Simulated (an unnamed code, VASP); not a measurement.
## Cross-check of AlAs between VASP and the unnamed code

Aim: how closely do two programs agree when they are given the same cell, functional and k mesh? The cell is taken from a series of runs on this material, whose earlier steps may have relaxed, scaled, displaced or heated it; both programs get it as it stands.

Program: the unnamed code. Level of theory: plane waves, with VASP 6.6.1 beside it; LDA. Results are calculated unless marked as measured.

## 1. The structure

The structure is trigonal, space group R3m (No. 160). The conventional cell has a = 4.139 Å, b = 4.139 Å, c = 9.554 Å, α = 90.00°, β = 90.00°, γ = 120.00°. Al has 4 As at 2.44 to 2.50 Å nearest. Nearest to As lie 4 Al at 2.44 to 2.50 Å. Farther neighbours are not listed.

## 2. The unnamed code: zone-centre phonons, LDA

The unnamed code runs on its PAW soft_1 files.

Second derivatives magnify differences that forces hide, and they need a tight electronic threshold.

File input.yaml:

```yaml
crystal:
  lattice:
    - [-0.1126629294, 2.8143512526, 2.8143512526]
    - [2.8143512526, -0.1126629294, 2.8143512526]
    - [2.8143512526, 2.8143512526, -0.1126629294]
  atoms:
    - { symbol: Al, position: [0.0028278584, 0.0028278584, 0.0028278584] }
    - { symbol: As, position: [0.7471721416, 0.7471721416, 0.7471721416] }
kpoints:
  mp_grid: { grid: [12, 12, 12] }
hamiltonian:
  xc: lda
  pseudopotentials: { kind: paw, paw: { folder: soft_1 }, xc_functional: pbe }
scf:
  occupations: { method: fixed }
output:
  eigenvalues: true
phonons:
  method: dfpt
  dielectric: true
  rigid_motions: translations
```

On the command line:

```console
dft run input.yaml --threads 4 --pin off --max-ram 10240MiB --backend cpu --events-out ev --progress --plain --runs-dir out
```

Numbers of over 12 decimals in the logs are rounded to 6 here.

The program printed:

```text
Engine: dft, x86_64-unknown-linux-gnu
Pseudopotentials: kind: paw
Pseudopotential: Al, paw, valence charge 3, recommended cutoff 420 eV (normal), soft_1/Al.paw
Pseudopotential: As, paw, valence charge 15, recommended cutoff 420 eV (normal), soft_1/As.paw
Functional definition: SPW92
  exchange = slater_x
  correlation = pw_c
Crystal: 2 atoms, lattice volume = 47.258 Å³
Basis set: ecut = 420 eV, 911 PW (Γ), exchange–correlation on 54×54×54 points (8 copies of the dense FFT grid, shifted against one another)
Bands: 13, of which v1, the nominal top of the filled ones, is band 9 counted from 1 (8 counted from 0)
Symmetry: 6 space group operations
k-points: 476 of 1728 (irreducible under 2 space group operations, time reversal used)
Non-local potential: Al, projectors of the file, l = 0: 2, l = 1: 2, l = 2: 1
Non-local potential: As, projectors of the file, l = 0: 2, l = 1: 2, l = 2: 3, l = 3: 1
PAW form: soft (Blöchl's): semilocal exchange-correlation on the pseudo side does not see the compensation charge
PAW frozen core: Al, regenerated for the run's functional, and the local potential with it (the file was generated under x = pbe(κ = 0.804, μ = 0.219515), c = pbe(β = 0.066725))
PAW frozen core: As, regenerated for the run's functional, and the local potential with it (the file was generated under x = pbe(κ = 0.804, μ = 0.219515), c = pbe(β = 0.066725))
PAW one-centre angular grid: Al, 110 points (default); XC on 64 Gauss nodes
PAW one-centre angular grid: As, 590 points (default); XC on 64 Gauss nodes
Initial density: superposition of atomic densities (chi_scale 0.1, normalization cell, long waves kept (reshape's long-wave potential 0.00 eV rms))
Initial wavefunctions: pseudopotential atomic-orbital guess
Functional: x = slater, c = lda
SCF iter   1: F=—  HF=-5287.672733 eV  |F-HF|=—  |Δ(HF+E_count)|=         —  Δρ=3.55e-2  dr2=7.40e-1  ethr=3.10e-3  ⟨swp⟩=4.7  Hψ=31978  notcnv=0  defer=864
preconditioner: auto → none  [insulator: Δε(μ)=1.539 eV  Ē_g=9.886 eV  n_scr=14 (ndim 8)  ℏωp=15.3 eV  f_vac=0.000  ε∞_Penn≈3.4]
SCF iter   2: F=—  HF=-5287.453851 eV  |F-HF|=—  |Δ(HF+E_count)|=   2.19e-1  Δρ=1.50e-2  dr2=8.00e-2  ethr=3.10e-3  ⟨swp⟩=2.1  Hψ=11439  notcnv=0  defer=854
SCF iter   3: F=—  HF=-5287.431159 eV  |F-HF|=—  |Δ(HF+E_count)|=   2.27e-2  Δρ=4.32e-3  dr2=9.26e-3  ethr=4.45e-4  ⟨swp⟩=2.9  Hψ=11484  notcnv=0  defer=897
SCF iter   4: F=—  HF=-5287.427665 eV  |F-HF|=—  |Δ(HF+E_count)|=   3.49e-3  Δρ=8.70e-4  dr2=2.05e-4  ethr=5.14e-5  ⟨swp⟩=2.8  Hψ=11474  notcnv=0  defer=945
SCF iter   5: F=—  HF=-5287.427624 eV  |F-HF|=—  |Δ(HF+E_count)|=   4.13e-5  Δρ=1.72e-4  dr2=5.50e-6  ethr=1.14e-6  ⟨swp⟩=3.0  Hψ=9172  notcnv=0  defer=945
SCF iter   6: F=—  HF=-5287.427624 eV  |F-HF|=—  |Δ(HF+E_count)|=   2.59e-7  Δρ=1.98e-5  dr2=6.77e-8  ethr=3.06e-8  ⟨swp⟩=2.0  Hψ=10273  notcnv=0
SCF iter   7: F=—  HF=-5287.427624 eV  |F-HF|=—  |Δ(HF+E_count)|=   5.44e-8  Δρ=1.47e-6  dr2=9.01e-10  ethr=3.76e-10  ⟨swp⟩=2.4  Hψ=10315  notcnv=0
SCF iter   8: F=-5287.427624 eV  HF=-5287.427624 eV  |F-HF|=2.36e-11  |Δ(HF+E_count)|=  5.88e-10  Δρ=3.13e-7  dr2=3.70e-11  ethr=1.00e-12  ⟨swp⟩=8.1  Hψ=37536  notcnv=0
SCF 1 converged in 8 iterations: F = -5287.427624 eV  dr2 = 3.70e-11
  greatest PAW one-centre occupation: 0.999 electrons in one spin orbital (limit 2), on the As atom at site 1 (counted from 0), in its partial waves of l = 2
NSCF: frozen V_eff on 5 k-points
DFPT response loops at Γ: preconditioner auto → none (the input reference at scf.mixing.eps_inf says where Resta's filter doesn't serve); β = 0.50; Broyden in place of MSR1
── the response to a field inside a basis, on 14×14×14 k-points: an SCF that follows is theirs, and a resumed run solves both again ──
Bands: 10, of which v1, the nominal top of the filled ones, is band 9 counted from 1 (8 counted from 0)
k-points: 280
Initial density: handed on by an earlier stage of this run
Initial wavefunctions: pseudopotential atomic-orbital guess (no wavefunctions were taken with the density)
Eigensolver: Dense (280 Hₖ)
SCF iter   1: F=—  HF=-5287.426448 eV  |F-HF|=—  |Δ(HF+E_count)|=         —  Δρ=7.55e-5  dr2=9.50e-7  ethr=1.00e-1
preconditioner: auto → none  [insulator: Δε(μ)=1.145 eV  Ē_g=7.428 eV  n_scr=14 (ndim 8)  ℏωp=15.3 eV  f_vac=0.004  ε∞_Penn≈5.2]
SCF iter   2: F=—  HF=-5287.426448 eV  |F-HF|=—  |Δ(HF+E_count)|=   8.88e-8  Δρ=4.15e-5  dr2=3.27e-7  ethr=5.28e-9
SCF iter   3: F=-5287.426448 eV  HF=-5287.426448 eV  |F-HF|=3.71e-8  |Δ(HF+E_count)|=   9.93e-8  Δρ=8.91e-6  dr2=3.03e-8  ethr=1.81e-9
SCF 1 converged in 3 iterations: F = -5287.426448 eV  dr2 = 3.03e-8
DFPT response loops at Γ: mixed as the last ones told, above
WARN: field response: ε∞ stands inside a basis, on 14×14×14 points; the force constants stand on the 12×12×12 k-mesh, whose period is 12.05 times the interband length at k = (0.0000, 0.0000, 0.0000), direct gap 1.170 eV, under 14: take them and everything formed from them as unconverged, and compare with a denser kpoints.mp_grid
SCF converged after 8 iterations
Free energy (F): -5287.427624 eV
Harris-Foulkes:  -5287.427624 eV  (|F-HF|=2.36e-11)
Internal energy: -5287.427624 eV  (E = F + TS)
E sigma→0 (E₀):  -5287.427624 eV
Fermi energy:    5.699077 eV
--- Per-component energies (eV) ---
  E_band       = -284.080104
  E_kinetic    = 120.121694
  E_local      = -2419.430952  (includes V_loc(G=0)·N_el)
  E_nonlocal   = -379.125083
  E_hartree    = 1309.771888
  E_xc         = -107.150318
  E_vxc        = -102.919859  (∫ρ·V_xc dr)
  E_paw        = -2377.547187  (= ΣΔE_a)
  E_vpaw       = -122.269438  (= ΣTr[D̂ρ^β])
  E_aug_tail   = -0.000012  (compensation charges beyond the density's cutoff)
  E_ewald      = -1436.198599
  E_core_change = 2.130946  (= ΣΔE_core)
  E_smearing   = -0.000000  (= −TS)
  E_closure    = 0.000000  (closes the sum)
  Σ components = -5287.427624   (vs F -5287.427624, Δ=0.00e0)
--- Band table (eV; the first three rows and the last of 476) ---
  k-point 0: bands = [... 5 lower, -6.2485, 5.3086, 5.3086, 5.6991, 6.8691, 9.4296, 9.4296, 10.1909]
  k-point 1: bands = [... 5 lower, -6.1862, 4.5082, 5.2483, 5.5928, 7.4901, 9.5576, 9.5750, 10.2587]
  k-point 2: bands = [... 5 lower, -6.0054, 3.2320, 5.0998, 5.4027, 7.9267, 9.8555, 10.1061, 10.5931]
  k-point 475: bands = [... 5 lower, -4.7642, 0.1624, 4.3933, 4.3933, 6.8273, 9.7721, 9.7721, 12.6115]
--- Phonons (Γ-DFPT): 2 representative perturbations + reference, on 476 of 1728 k-points (Σ response iterations 6) ---
  k mesh reduced under 2 symmetry operations, with k and −k counted as one. Each operation leaves every solved perturbation unchanged. A smaller set is not considered because the run solves the response to a homogeneous field
  ASR residual: 1.199e-4 → 0.000e0 eV/Å²; symmetrization residual: 1.244e-6 eV/Å²
  ASR residual per site (eV/Å²): 2.76e-5 1.20e-4
  Γ frequencies (cm⁻¹): 0.00 0.00 0.00 326.50 326.50 346.74
  ε∞ (high-frequency dielectric tensor):
       10.000041    -0.181841    -0.181841
       -0.181841    10.000041    -0.181841
       -0.181841    -0.181841    10.000041
  ε⁰ (static dielectric tensor: ions relaxed, cell fixed):
       12.315049    -0.424000    -0.424000
       -0.424000    12.315049    -0.424000
       -0.424000    -0.424000    12.315049
  ε⁰ − ε∞ (ionic part):
        2.315008    -0.242160    -0.242160
       -0.242160     2.315008    -0.242160
       -0.242160    -0.242160     2.315008
  softest optical mode at Γ: 326.50 cm⁻¹; the repairs (sum rule, projections) moved no ω² at Γ by more than (0.82 cm⁻¹)²
  Born effective charges Z* (e; rows j = field, columns β = displacement):
    site 0:
         2.20190   -0.07707   -0.07707
        -0.07707    2.20190   -0.07707
        -0.07707   -0.07707    2.20190
    site 1:
        -2.20190    0.07707    0.07707
         0.07707   -2.20190    0.07707
         0.07707    0.07707   -2.20190
  Z* charge neutrality: 1.469e-4 e pre-enforcement
  solved inside a basis spanned on kpoints, on 14×14×14 k-points transformed towards the longest dipole: ε∞ is read to err by 3.0e-2, Z* by 1.6e-2 e (field_mesh: kpoints solves on kpoints); Z* is corrected for what the basis lacks
  optical modes at Γ without the LO–TO term, one row a degenerate level:
      ω (cm⁻¹)  modes    IR ((D/Å)²/amu)
        326.50      2            12.0804
        346.74      1             4.8768
  optical modes at Γ + LO–TO along q̂ = [1.0000, 0.0000, 0.0000]:
      ω (cm⁻¹)  modes    IR ((D/Å)²/amu)
        326.50      1             6.0402
        338.44      1             5.5282
        371.22      1             5.3888
  optical modes at Γ + LO–TO along q̂ = [0.0000, 1.0000, 0.0000]:
      ω (cm⁻¹)  modes    IR ((D/Å)²/amu)
        326.50      1             6.0402
        338.44      1             5.5282
        371.22      1             5.3888
  optical modes at Γ + LO–TO along q̂ = [0.0000, 0.0000, 1.0000]:
      ω (cm⁻¹)  modes    IR ((D/Å)²/amu)
        326.50      1             6.0402
        338.44      1             5.5282
        371.22      1             5.3888
```

It took 93 s on 4 threads of Intel Xeon at 2.50GHz (Skylake/Cascade Lake), shared host; peak memory 1.2 GiB.

[end of part 1 of 2]

[Lines on the potential files, build, host, timing and source positions are cut from VASP's logs without a mark.]

[Logs are printed without paths, hosts, clocks, repeated set-up lines and the standing remarks that a program may print on its own settings, such as how far it seeks lower states.]

[Hosts, paths, dates, database ids (printed as entryN), source tags and the programs' standing remarks are cut or masked in the printed files.]

[VASP runs that did not converge can be left out without a line of their own.]
